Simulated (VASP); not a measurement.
# YZr (P-6m2) in VASP: further runs

The runs below take YZr through single point, with PBEsol.

All numbers are computed with VASP 6.6.1; they aren't measurements. Logs are shortened: lines on timing, memory, paths and dates and some standing lists are left out, and cuts for length are marked.

### Step 1. The cell of the first run

The structure is hexagonal, space group P-6m2 (No. 187). Conventional cell: a = 3.513 Å, b = 3.513 Å, c = 5.543 Å, α = 90.00°, β = 90.00°, γ = 120.00°. Y (site symmetry -6m2) has 6 Zr at 3.43 Å and 6 Y at 3.51 Å within 4.5 Å. Within 4.5 Å of Zr (site symmetry -6m2) lie 6 Y at 3.43 Å and 6 Zr at 3.51 Å.

### Step 2. Single point, PBEsol

INCAR

```
ALGO = Normal ; EDIFF = 1E-7
ENCUT = 520 ; GGA = PS
ISIF = 2 ; ISMEAR = 1
LASPH = T ; LCHARG = F
LREAL = F ; LWAVE = F
NBANDS = 18 ; NELM = 80
PREC = Accurate ; SIGMA = 0.05
```

KPOINTS

```
k-points
0
Gamma
  10 10 6
```

POSCAR

```
YZr
1.0
    3.5125436709      0.0000000000      0.0000000000
   -1.7562718355      3.0419548704      0.0000000000
    0.0000000000      0.0000000000      5.5429793699
Y Zr
1 1
Direct
    0.6666666667      0.3333333333      0.5000000000
    0.3333333333      0.6666666667      0.0000000000
```

Potentials or basis: VASP PAW PBE potentials, release 64 (Y_sv, Zr_sv).

The run is started by

```console
$ cat potpaw_PBE.64/Y_sv/POTCAR potpaw_PBE.64/Zr_sv/POTCAR > POTCAR
$ mpirun -np 1 vasp_std > vasp.out
```

OUTCAR:

```text
EDIFF = 1E-7
   ENCUT = 520
   GGA = PS
   ISIF = 2
   ISMEAR = 1
   LASPH = T
   LREAL = F
   NELM = 80
   PREC = Accurate

 ion  position               nearest neighbor table
   1  0.667  0.333  0.500-   2 3.43   2 3.43   2 3.43   2 3.43   2 3.43   2 3.43
   2  0.333  0.667  0.000-   1 3.43   1 3.43   1 3.43   1 3.43   1 3.43   1 3.43

  LATTYP: Found a hexagonal cell.
 ALAT       =     3.5125436709
 C/A-ratio  =     1.5780527986

  Lattice vectors:

 A1 = (   3.5125436709,   0.0000000000,   0.0000000000)
 A2 = (  -1.7562718355,   3.0419548704,   0.0000000000)
 A3 = (   0.0000000000,   0.0000000000,   5.5429793699)

Analysis of symmetry for initial positions (statically):
=====================================================================
 Subroutine PRICEL returns:
 Original cell was already a primitive cell.

 Routine SETGRP: Setting up the symmetry group for a
 hexagonal supercell.

 Subroutine GETGRP returns: Found 12 space group operations
 (whereof 12 operations were pure point group operations)
 out of a pool of 24 trial point group operations.

The static configuration has the point symmetry D_3h.

Analysis of symmetry for dynamics (positions and initial velocities):
=====================================================================
 Subroutine PRICEL returns:
 Original cell was already a primitive cell.

 Routine SETGRP: Setting up the symmetry group for a
 hexagonal supercell.

 Subroutine GETGRP returns: Found 12 space group operations
 (whereof 12 operations were pure point group operations)
 out of a pool of 24 trial point group operations.

The dynamic configuration has the point symmetry D_3h.

 Subroutine INISYM returns: Found 12 space group operations
 (whereof 12 operations are pure point group operations),
 and found     1 'primitive' translations

----------------------------------------------------------------------------------------

                                     Primitive cell

  volume of cell :      59.2267

  direct lattice vectors                    reciprocal lattice vectors
     3.512543671  0.000000000  0.000000000     0.284693969  0.164367987  0.000000000
    -1.756271835  3.041954870  0.000000000     0.000000000  0.328735975  0.000000000
     0.000000000  0.000000000  5.542979370     0.000000000  0.000000000  0.180408393

  length of vectors
     3.512543671  3.512546113  5.542979370     0.328736203  0.328735975  0.180408393

  position of ions in fractional coordinates (direct lattice)
     0.666666667  0.333333333  0.500000000
     0.333333333  0.666666667  0.000000000

  ion indices of the primitive-cell ions
   primitive index   ion index
                 1           1
                 2           2

----------------------------------------------------------------------------------------

 KPOINTS: k-points

Automatic generation of k-mesh.
 Grid dimensions read from file:
 generate k-points for:   10   10    6

 Generating k-lattice:

  Cartesian coordinates                     Fractional coordinates (reciprocal lattice)
     0.028469397  0.016436799  0.000000000     0.100000000 -0.000000000  0.000000000
     0.000000000  0.032873597  0.000000000     0.000000000  0.100000000  0.000000000
     0.000000000  0.000000000  0.030068065     0.000000000  0.000000000  0.166666667

  Length of vectors
     0.032873620  0.032873597  0.030068065

  Shift w.r.t. Gamma in fractional coordinates (k-lattice)
     0.000000000  0.000000000  0.000000000

 Subroutine IBZKPT returns following result:
 ===========================================

 Found     56 irreducible k-points:

 Following reciprocal coordinates:
            Coordinates               Weight
  0.000000  0.000000  0.000000      1.000000
  0.100000 -0.000000  0.000000      6.000000
  0.200000 -0.000000  0.000000      6.000000
  0.300000  0.000000  0.000000      6.000000
  0.400000  0.000000  0.000000      6.000000
  0.500000 -0.000000  0.000000      3.000000
[... 16 lines left out ...]
  0.300000  0.100000  0.166667     24.000000
  0.400000  0.100000  0.166667     24.000000
 [... further k-points ...]
   k-points           NKPTS =     56   k-points in BZ     NKDIM =     56   number of bands    NBANDS=     18
   number of dos      NEDOS =    301   number of ions     NIONS =      2
   total plane-waves  NPLWV =  32928
   dimension x,y,z NGX =    28 NGY =   28 NGZ =   42
   dimension x,y,z NGXF=    56 NGYF=   56 NGZF=   84
   ions per type =               1   1
   NGX,Y,Z   is equivalent  to a cutoff of  13.25, 13.25, 12.60 a.u.
   NGXF,Y,Z  is equivalent  to a cutoff of  26.50, 26.50, 25.19 a.u.
 SYSTEM =  unknown system
   PREC   = accura    normal or accurate (medium, high low for compatibility)
   ISTART =      0    job   : 0-new  1-cont  2-samecut
   ICHARG =      2    charge: 1-file 2-atom 10-const
   ISPIN  =      1    spin polarized calculation?
   LNONCOLLINEAR =      F non collinear calculations
   LSORBIT =      F    spin-orbit coupling
   LASPH  =      T    aspherical Exc in radial PAW
   ENCUT  =  520.0 eV  38.22 Ry    6.18 a.u.   6.53  6.53 10.31*2*pi/ulx,y,z
   NELM   =     80;   NELMIN=  2; NELMDL= -5     # of ELM steps
   EDIFF  = 0.1E-06   stopping-criterion for ELM
   LREAL  =      F    real-space projection
   EDIFFG = 0.1E-05   stopping-criterion for IOM
   NSW    =      0    number of steps for IOM
   IBRION =     -1    ionic relax: 0-MD 1-quasi-New 2-CG
   NFREE  =      0    steps in history (QN), initial steepest desc. (CG)
   ISIF   =      2    stress and relaxation
   ISYM   =      2    0-nonsym 1-usesym 2-fastsym
   POTIM  = 0.5000    time-step for ionic-motion
   TEBEG  =    0.0;   TEEND  =   0.0 temperature during run
   PSTRESS=    0.0 pullay stress
   NELECT =      23.0000    total number of electrons
   NUPDOWN=      -1.0000    fix difference up-down
   EMIN   =  10.00;   EMAX   =-10.00  energy-range for DOS
   EFERMI =   0.00;   METHOD = LEGACY
   ISMEAR =     1;   SIGMA  =   0.05  broadening in eV -4-tet -1-fermi 0-gaus
   EFERMI_NEDOS =   21; number of points for ismear=-14 and -15
   IALGO  =     38    algorithm
   IMIX   =      4    mixing-type and parameters
     AMIX     =   0.40;   BMIX     =  1.00
     AMIX_MAG =   1.60;   BMIX_MAG =  1.00
  volume/ion in A,a.u.               =      29.61       199.84
  Fermi-wavevector in a.u.,A,eV,Ry     =   1.194386  2.257063 19.409512  1.426559
  Thomas-Fermi vector in A             =   2.330378
   LORBIT       =      0    0 simple, 1 ext, 2 COOP (PROOUT), +10 PAW based schemes
   GGA     = PS    functional components
   LHFCALC =     F    Hartree Fock is set to
   AEXX    =    0.0000 exact exchange contribution
   IVDW    =     0    specifies the selected vdW correction
   LEPSILON=     F    determine dielectric tensor
   LRPA    =     F    only Hartree local field effects (RPA)
 non-spin polarized calculation
 Methfessel and Paxton  Order N= 1 SIGMA  =   0.05
  energy-cutoff  :      520.00
  volume of cell :       59.23
 maximum number of plane-waves:      1640
 NGX is ok and might be reduce to    28
   NGX = 13   NGY = 13   NGZ = 21

 number of electron      23.0000001 magnetization

 Free energy of the ion-electron system (eV)
  ---------------------------------------------------
  ext. energy  EPLUGINS =         0.00000000
  ---------------------------------------------------
  free energy    TOTEN  =       -15.50254619 eV

  energy without entropy =      -15.50250466  energy(sigma->0) =      -15.50253235

 E-fermi :   4.8099     XC(G=0): -10.0448

 val. band max:        4.7857806662   @ k =   0.1000   0.1000   0.1667
 cond. band min:       4.8153789827   @ k =   0.1000   0.1000   0.5000
 fundamental gap:      0.0295983166
 Fermi energy:         4.8099000346

 k-point     1 :       0.0000    0.0000    0.0000
  band No.  band energies     occupation
      1     -44.1755      2.00000
      2     -37.4938      2.00000
      3     -22.2515      2.00000
      4     -21.9993      2.00000
      5     -21.9993      2.00000
      6     -17.4898      2.00000
[... 10 lines left out ...]
     17       7.1079      0.00000
     18       7.1079      0.00000

 k-point     2 :       0.1000   -0.0000    0.0000
  band No.  band energies     occupation
      1     -44.1728      2.00000
      2     -37.4885      2.00000
      3     -22.2463      2.00000
      4     -22.0280      2.00000
      5     -22.0062      2.00000
      6     -17.4844      2.00000
[... 10 lines left out ...]
     17       7.0126      0.00000
     18       7.3200      0.00000

 k-point     3 :       0.2000   -0.0000    0.0000
  band No.  band energies     occupation
      1     -44.1657      2.00000
      2     -37.4744      2.00000
      3     -22.2326      2.00000
      4     -22.1023      2.00000
      5     -22.0241      2.00000
      6     -17.4702      2.00000
[... 10 lines left out ...]
     17       7.3396      0.00000
     18       7.9349      0.00000

 k-point     4 :       0.3000    0.0000    0.0000
  band No.  band energies     occupation
      1     -44.1569      2.00000
      2     -37.4570      2.00000
      3     -22.2157      2.00000
      4     -22.1929      2.00000
      5     -22.0460      2.00000
      6     -17.6110      2.00000
[... 375 lines left out ...]
      4     -22.1552      2.00000
      5     -22.0456      2.00000
      6     -17.5409      2.00000
[... 10 lines left out ...]
     17       7.8159      0.00000
     18       8.6307      0.00000

 k-point    23 :       0.3000    0.1000    0.1667
  band No.  band energies     occupation
      1     -44.1520      2.00000
      2     -37.4472      2.00000
      3     -22.2318      2.00000
      4     -22.2062      2.00000
      5     -22.0707      2.00000
      6     -17.6767      2.00000
[... 10 lines left out ...]
     17       8.4977      0.00000
     18       9.3239      0.00000

 k-point    24 :       0.4000    0.1000    0.1667
  band No.  band energies     occupation
      1     -44.1470      2.00000
      2     -37.4374      2.00000
      3     -22.2783      2.00000
      4     -22.1976      2.00000
      5     -22.0862      2.00000
      6     -17.7589      2.00000
[... 10 lines left out ...]
     17       9.3022      0.00000
     18       9.3894      0.00000

 [... further k-points ...]

------------------------ aborting loop because EDIFF is reached ----------------------------------------

  FORCE on cell =-STRESS in cart. coord.  units (eV):
  Direction    XX          YY          ZZ          XY          YZ          ZX
  --------------------------------------------------------------------------------------
  -------------------------------------------------------------------------------------
  Total       -2.4812239     -2.4812285     -2.6899458      0.0000000      0.0000000      0.0000000
  in kB      -67.1210548    -67.1211792    -72.7673146      0.0000000      0.0000000      0.0000000
  external PRESSURE =     -69.0031828 kB  Pullay stress =       0.0000000 kB

 VOLUME and BASIS-vectors are now :
 -----------------------------------------------------------------------------
  energy-cutoff  :      520.00
  volume of cell :       59.23
      direct lattice vectors                 reciprocal lattice vectors
     3.512543671  0.000000000  0.000000000     0.284693969  0.164367987  0.000000000
    -1.756271835  3.041954870  0.000000000     0.000000000  0.328735975  0.000000000
     0.000000000  0.000000000  5.542979370     0.000000000  0.000000000  0.180408393

 POSITION                                       TOTAL-FORCE (eV/Angst)
 -----------------------------------------------------------------------------------
      1.75627      1.01398      2.77149        -0.000000      0.000000      0.000000
     -0.00000      2.02797      0.00000         0.000000      0.000000      0.000000
 -----------------------------------------------------------------------------------
    total drift:                                0.000000     -0.000001     -0.000000

  FREE ENERGIE OF THE ION-ELECTRON SYSTEM (eV)
  ---------------------------------------------------
  free  energy   TOTEN  =       -15.5025461922 eV

  energy  without entropy=      -15.5025046555  energy(sigma->0) =      -15.50253235
```

Run time: 36 s. Hardware: 1 thread of Intel Xeon 6975P-C (Granite Rapids), shared host; peak memory 0.23 GiB.

What came out:

```yaml
Free_energy: -15.5025 eV
Pressure: -6.9 GPa
```

Caveat: the PAW data sets were made with another functional, which shifts forces and pressure a little.

### Step 3. Single point, PBEsol

This run uses another cell than the first one, of 30.71 Å³/atom, 1.037 times its volume.

INCAR

```
SYSTEM = YZr
PREC     = Accurate       ! precision mode
ENCUT    = 520            ! plane-wave cutoff, eV
EDIFF    = 1E-6           ! SCF threshold, eV
ISMEAR   = 1              ! smearing method
SIGMA    = 0.05           ! smearing width, eV
LREAL    = .FALSE.        ! projectors in reciprocal space
LASPH    = .TRUE.         ! aspherical terms in the spheres
NELM     = 80             ! most SCF steps
ALGO     = Normal         ! electronic algorithm
ISIF     = 2              ! what is computed and relaxed
LWAVE    = .FALSE.        ! write WAVECAR
LCHARG   = .FALSE.        ! write CHGCAR
GGA      = PS             ! functional
NBANDS   = 18             ! bands
```

KPOINTS

```
regular mesh
0
G
  10 10 6
  0 0 0
```

POSCAR

```
YZr
1.0
    3.5553837914      0.0000000000      0.0000000000
   -1.7776918957      3.0790555375      0.0000000000
    0.0000000000      0.0000000000      5.6105833419
Y Zr
1 1
Direct
    0.6666666667      0.3333333333      0.5000000000
    0.3333333333      0.6666666667      0.0000000000
```

Potentials or basis: VASP PAW PBE potentials, release 64 (Y_sv, Zr_sv).

The run is started by

```console
$ cat potpaw_PBE.64/Y_sv/POTCAR potpaw_PBE.64/Zr_sv/POTCAR > POTCAR
$ mpirun -np 1 vasp_std > vasp.out
```

It took 35 s on 1 thread of Intel Xeon 6975P-C (Granite Rapids), shared host; peak memory 0.23 GiB.

It converged, with:

```
Free energy : -15.3986 eV
Pressure    : -8.3 GPa
```

Stress tensor (GPa, compression positive):
```
-8.14  0.00  0.00
 0.00 -8.14  0.00
 0.00  0.00 -8.67
```

Levels at points of the mesh, in eV from the Fermi level:
```
           k point  band 8  band 9  band 10  band 11  band 12  band 13  band 14  band 15  band 16  band 17
(0.00, 0.00, 0.00)  -22.19   -4.82    -2.07     0.91     1.09     1.09     1.56     2.10     2.10     2.24
(0.50, 0.00, 0.00)  -22.30   -1.84    -1.43    -1.10    -0.18     1.00     1.14     1.74     3.76     4.80
(0.00, 0.00, 0.50)  -22.19   -3.42    -3.31     0.25     0.96     0.96     1.04     1.45     1.45     3.42
(0.50, 0.00, 0.50)  -22.30   -1.92    -1.82    -0.36    -0.07     1.11     1.59     1.80     2.98     3.84
```

Caveat: the PAW data sets were made with another functional, which shifts forces and pressure a little.
